Copper is face-centred cubic, with twelve neighbours around each atom at 2.56 Å. A broad s–p band, mixed with the nearly filled d states, holds it together. This bonding has little direction, so the crystal resists compression far more than some shears. Cubic symmetry leaves three elastic constants, C11, C12 and C44. From them follow the bulk modulus B = (C11 + 2C12)/3 and the shear constant C′ = (C11 − C12)/2.

"Contactless mode-selective resonance ultrasound spectroscopy: Electromagnetic acoustic resonance" (Journal of the Acoustical Society of America, 1999) reports them for one single-crystal block at ambient temperature. In electromagnetic acoustic resonance (EMAR), Lorentz forces shake the untouched block. In resonant ultrasound spectroscopy (RUS), two transducers touch it. Either way, the constants are adjusted until calculated resonance frequencies match the observed ones.

**(a) Choose levels of theory for copper's stiffness and judge their results.**

*Solution.* All runs used VASP, with static nuclei and no spin–orbit coupling, which should matter little here. An equation of state over seven volumes gives B within minutes of CPU time, so many levels can be tried. LDA is expected to bind too strongly and PBE slightly too weakly, while PBEsol was designed to improve the lattices of solids. r2SCAN adds the kinetic-energy density at a higher price: 11 CPU minutes against 3 for LDA on the same processor model and mesh. D3(BJ) adds dispersion, a doubtful gain in a metal that screens it.

The full tensor takes an hour or two of CPU time and is available for PBE and PBEsol. LDA and r2SCAN tensors and an AM05 relaxation were planned but did not finish in time. RPBE was only relaxed, to an edge of 3.680 Å, and has no modulus to compare.

The results stand beside both measurements here; part (b) shows the tensor runs behind them:

```
quantity                                       level                                           computed  measured      computed − measured               CPU time in min (processor)
C11 (EMAR); C11 (RUS) (GPa)                    PBE                                             174.3     167.0; 168.7  +7.3 (+4.4 %); +5.6 (+3.3 %)      57 (Xeon 8488C)
                                               PBEsol                                          207.0                   +40.0 (+24.0 %); +38.3 (+22.7 %)  110 (EPYC 7R13)
C12 (EMAR); C12 (RUS) (GPa)                    PBE                                             119.7     120.9; 121.6  −1.2 (−1.0 %); −1.9 (−1.6 %)      57 (Xeon 8488C)
                                               PBEsol                                          143.0                   +22.1 (+18.3 %); +21.4 (+17.6 %)  110 (EPYC 7R13)
C44 (EMAR); C44 (RUS) (GPa)                    PBE                                             79.7      74.64; 75.46  +5.1 (+6.8 %); +4.2 (+5.6 %)      57 (Xeon 8488C)
                                               PBEsol                                          96.8                    +22.2 (+29.7 %); +21.3 (+28.3 %)  110 (EPYC 7R13)
Bulk modulus (EMAR); Bulk modulus (RUS) (GPa)  PBE, coarse k mesh, 300 eV (equation of state)  148.2     136.2; 137.3  +12.0 (+8.8 %); +10.9 (+8.0 %)    0.25 (Xeon 8488C)
                                               LDA (equation of state)                         182.9                   +46.7 (+34.3 %); +45.6 (+33.2 %)  3 (Xeon 8259CL)
                                               PBE (equation of state)                         137.4                   +1.2 (+0.9 %); +0.1 (+0.1 %)      0.96 (Xeon 6975P)
                                               PBE+D3(BJ) (equation of state)                  162.2                   +26.0 (+19.1 %); +24.9 (+18.2 %)  1 (Xeon 6975P)
                                               PBE (elastic tensor)                            137.9                   +1.7 (+1.2 %); +0.6 (+0.4 %)      57 (Xeon 8488C)
                                               PBEsol (equation of state)                      163.1                   +26.9 (+19.7 %); +25.8 (+18.8 %)  1 (Xeon 6975P)
                                               PBEsol (elastic tensor)                         164.4                   +28.2 (+20.7 %); +27.1 (+19.7 %)  110 (EPYC 7R13)
                                               r2SCAN (equation of state)                      158.4                   +22.2 (+16.3 %); +21.1 (+15.4 %)  11 (Xeon 8259CL)
Shear constant C′ (EMAR) (GPa)                 PBE                                             27.3      23.05         +4.2 (+18.4 %)                    57 (Xeon 8488C)
                                               PBEsol                                          32.0                    +9.0 (+38.8 %)                    110 (EPYC 7R13)
Polycrystal shear modulus (EMAR) (GPa)         PBE                                             51.9      47.54         +4.4 (+9.2 %)                     57 (Xeon 8488C)
                                               PBEsol                                          62.2                    +14.6 (+30.8 %)                   110 (EPYC 7R13)
Polycrystal Young's modulus (EMAR) (GPa)       PBE                                             138.4     127.8         +10.6 (+8.3 %)                    57 (Xeon 8488C)
                                               PBEsol                                          165.6                   +37.8 (+29.6 %)                   110 (EPYC 7R13)
Polycrystal Poisson's ratio (EMAR)             PBE                                             0.3328    0.3437        −0.0109 (−3.2 %)                  57 (Xeon 8488C)
                                               PBEsol                                          0.3320                  −0.0117 (−3.4 %)                  110 (EPYC 7R13)
```

At the finer settings, PBE reproduces B and C12 within 2 %, but C11 is 3 to 4 % too high, C44 6 to 7 % and C′ 18 %. PBEsol exceeds every measured modulus by 18 to 39 %. LDA, r2SCAN and PBE+D3(BJ) overshoot B by 15 to 34 %. Poisson's ratio hardly separates PBE from PBEsol, because a common stiffening cancels in it.

The polycrystal moduli are no independent test, since the paper derived them from its single-crystal constants by Kröner's method. The runs use Hill's average, which would put the measured shear modulus roughly 1 GPa lower and so slightly widen PBE's excess.

**(b) Show how the tabled elastic tensors were obtained and check that they are numerically sound.**

*Solution.* The first step relaxes the cell. The second (`IBRION = 6`, `ISIF = 3`) applies small strains and obtains the constants from the stresses. The 32×32×32 mesh is dense because stress in a metal depends on how finely the Fermi surface is sampled. The PBEsol run reads:

The input:

```
=== INCAR.step1 ===
  ALGO = Fast
  EDIFF = 1E-8
  EDIFFG = -0.002
  ENCUT = 600
  GGA = PS
  IBRION = 2
  ISIF = 3
  ISMEAR = 1
  KPAR = 2
  LASPH = T
  LCHARG = F
  LREAL = F
  LWAVE = F
  NELM = 80
  NSW = 40
  PREC = Accurate
  SIGMA = 0.2
=== INCAR.step2 ===
  ALGO = Fast
  EDIFF = 1E-8
  ENCUT = 600
  GGA = PS
  IBRION = 6
  ISIF = 3
  ISMEAR = 1
  KPAR = 2
  LASPH = T
  LCHARG = F
  LREAL = F
  LWAVE = F
  NELM = 80
  NFREE = 2
  NSW = 1
  POTIM = 0.015
  PREC = Accurate
  SIGMA = 0.2
=== KPOINTS ===
k-points
0
Gamma
  32 32 32
=== POSCAR at the start ===
Cu
1.0
    0.0000000000      1.7848606276      1.7848606276
    1.7848606276      0.0000000000      1.7848606276
    1.7848606276      1.7848606276      0.0000000000
  Cu
     1
Direct
     0.0000000000000000    0.0000000000000000    0.0000000000000000
=== PAW datasets ===
Cu (PBE set)
[the cell comes from an earlier relaxation]
```

Command:

```
cp INCAR.step1 INCAR
mpirun -np 2 vasp_std > vasp.out
cp CONTCAR POSCAR
cp INCAR.step2 INCAR
mpirun -np 2 vasp_std > vasp.out
```

Output ([...] marks what is left out):

```
--- OSZICAR ---
[last line of the first step]
   3 F= -.43088934E+01 E0= -.43090461E+01  d E =-.405053E-05
--- OUTCAR ---
The static configuration has the point symmetry O_h .
 Subroutine INISYM returns: Found 48 space group operations
 Found    897 irreducible k-points:
   k-points           NKPTS =    897   k-points in BZ     NKDIM =    897   number of bands    NBANDS=      9
[...]
 TOTAL ELASTIC MODULI (kBar)
 Direction    XX          YY          ZZ          XY          YZ          ZX
 XX        2070.3525   1430.3417   1430.3417     -0.0000     -0.0000     -0.0000
 YY        1430.3417   2070.3525   1430.3417      0.0000     -0.0000     -0.0000
 ZZ        1430.3417   1430.3417   2070.3525     -0.0000      0.0000     -0.0000
 XY          -0.0000      0.0000     -0.0000    967.9538     -0.0000      0.0000
 YZ          -0.0000     -0.0000      0.0000     -0.0000    967.9538      0.0000
 ZX          -0.0000     -0.0000     -0.0000      0.0000      0.0000    967.9538
[...]
```

It took 53 min of wall time (1.8 h of CPU time) on 2 MPI ranks of AMD EPYC 7R13 (Zen 3), shared host; peak memory 1.8 GiB.

The moduli are printed in kbar, ten to the GPa. XX–XX is C11, XX–YY is C12 and XY–XY is C44. The PBE run changes the functional, the starting cell and the electronic minimiser; the last should not alter a converged result.

The input, as changes against the previous one (- removed, + added):

```diff
-INCAR.step1: ALGO = Fast
+INCAR.step1: ALGO = Normal
-INCAR.step1: GGA = PS
+INCAR.step1: GGA = PE
-INCAR.step2: ALGO = Fast
+INCAR.step2: ALGO = Normal
-INCAR.step2: GGA = PS
+INCAR.step2: GGA = PE
-POSCAR: 0.00000 1.78486 1.78486
-POSCAR: 1.78486 0.00000 1.78486
-POSCAR: 1.78486 1.78486 0.00000
+POSCAR: 0.00000 1.81786 1.81786
+POSCAR: 1.81786 0.00000 1.81786
+POSCAR: 1.81786 1.81786 0.00000
```

Launched with:

```
cp INCAR.step1 INCAR
mpirun -np 2 vasp_std > vasp.out
cp CONTCAR POSCAR
cp INCAR.step2 INCAR
mpirun -np 2 vasp_std > vasp.out
```

Output ([...] marks what is left out):

```
--- OSZICAR ---
[last line of the first step]
   3 F= -.37279984E+01 E0= -.37281281E+01  d E =-.668733E-05
--- OUTCAR ---
The static configuration has the point symmetry O_h .
 Subroutine INISYM returns: Found 48 space group operations
 Found    897 irreducible k-points:
   k-points           NKPTS =    897   k-points in BZ     NKDIM =    897   number of bands    NBANDS=      9
[...]
 TOTAL ELASTIC MODULI (kBar)
 Direction    XX          YY          ZZ          XY          YZ          ZX
 XX        1742.8809   1197.0079   1197.0079     -0.0000      0.0000      0.0000
 YY        1197.0079   1742.8809   1197.0079      0.0000      0.0000     -0.0000
 ZZ        1197.0079   1197.0079   1742.8809     -0.0000     -0.0000     -0.0000
 XY          -0.0000      0.0000     -0.0000    797.0473      0.0000      0.0000
 YZ           0.0000      0.0000     -0.0000      0.0000    797.0473      0.0000
 ZX           0.0000     -0.0000     -0.0000      0.0000      0.0000    797.0473
[...]
```

It took 29 min of wall time (57 min of CPU time) on 2 MPI ranks of Intel Xeon Platinum 8488C (Sapphire Rapids), shared host; peak memory 2 GiB.

The tensors give B = 137.9 GPa (PBE) and 164.4 GPa (PBEsol). The equations of state give 137.4 and 163.1 GPa with an 18×18×18 mesh and half the smearing width, so B is firm to about 1 %.

Coarser settings do harm: PBE with a 9×9×9 mesh and 300 eV gives 148.2 GPa. Its relaxed cell edge of 3.612 Å looks better than the 3.636 Å of the finer PBE run, but only through numerical error: stress and energy disagree at these settings, and of its seven volumes the one with the lowest energy has an edge of 3.636 Å. C′, a small difference between large constants, is more exposed to mesh and smearing than B. A tensor with narrower smearing and a finer mesh would show by how much.

**(c) Explain the misses and say what the measurement can decide.**

*Solution.* Temperature comes first. Handbook constants near 0 K, recalled here, are C11 = 176, C12 = 125 and C44 = 81.8 GPa, which make B 142 GPa and C′ about 26 GPa. Against these, PBE is slightly low in C11 and C44, about 4 % low in C12 and about 3 % low in B, while its excess in C′ shrinks to between 1 and 2 GPa. Zero-point motion, absent from the static runs, should soften even the cold crystal a little, so PBE's shortfalls are slightly understated here. On these recalled values, warming accounts for PBE's high C11 and C44 and for much of its miss in C′. It also shows that the near-perfect B at room temperature is partly a cancellation. PBEsol stays too stiff even against the cold crystal, by 15 GPa in C44.

The cell is the next suspect, because each functional was evaluated at its own relaxed volume. As the edge shrinks from 3.636 Å (PBE) through 3.582 Å (r2SCAN) and about 3.57 Å (PBEsol and PBE+D3(BJ)) to 3.525 Å (LDA), B climbs from 137.4 to 182.9 GPa.

PBEsol's volume is 3.7 % below that of the starting cell, a database entry whose conditions are not stated. With the computed pressure derivative of about 5, that contraction raises B by roughly 30 GPa, about the size of the miss. The same reasoning would add some 10 GPa to PBE at the starting volume and spoil its agreement. On this estimate, which leans on a database cell good only to some tenths of a per cent, much of the apparent contest over stiffness is one over volume. Whether C44 and C′ follow suit could be tested by a PBEsol tensor in the database cell.

The measurements have their own spread. The paper's abstract calls the two sets of constants the same; its conclusions put EMAR about 1 % lower. It suggests that transducer load stiffens the block in RUS, yet expects little effect because the load was minimised. Dimensions varying by up to 0.3 % affect both methods alike. The frequencies fit within 0.4 %, which means nearly 1 % in a modulus.

For C′, RUS gives 23.52 GPa and two earlier sets cited in the paper give 23.35 and 23.50 GPa, all above EMAR's 23.05 GPa. That could trim PBE's miss by about 0.5 GPa, not remove it. The cited bulk moduli, 137.3 and 137.1 GPa, side with RUS, although the first does not quite match its own constants.

The measurement can therefore show that PBEsol, LDA, r2SCAN and PBE+D3(BJ), each in its own cell, make copper too stiff: their errors in B are at least 15 %, and still more than 10 % against the recalled cold value, while the experimental spread is near 1 %. It cannot confirm PBE's B to 1 %, because the measured crystal was warm and the computed one static. Nor can these runs tell whether EMAR or RUS lies closer to the truth.
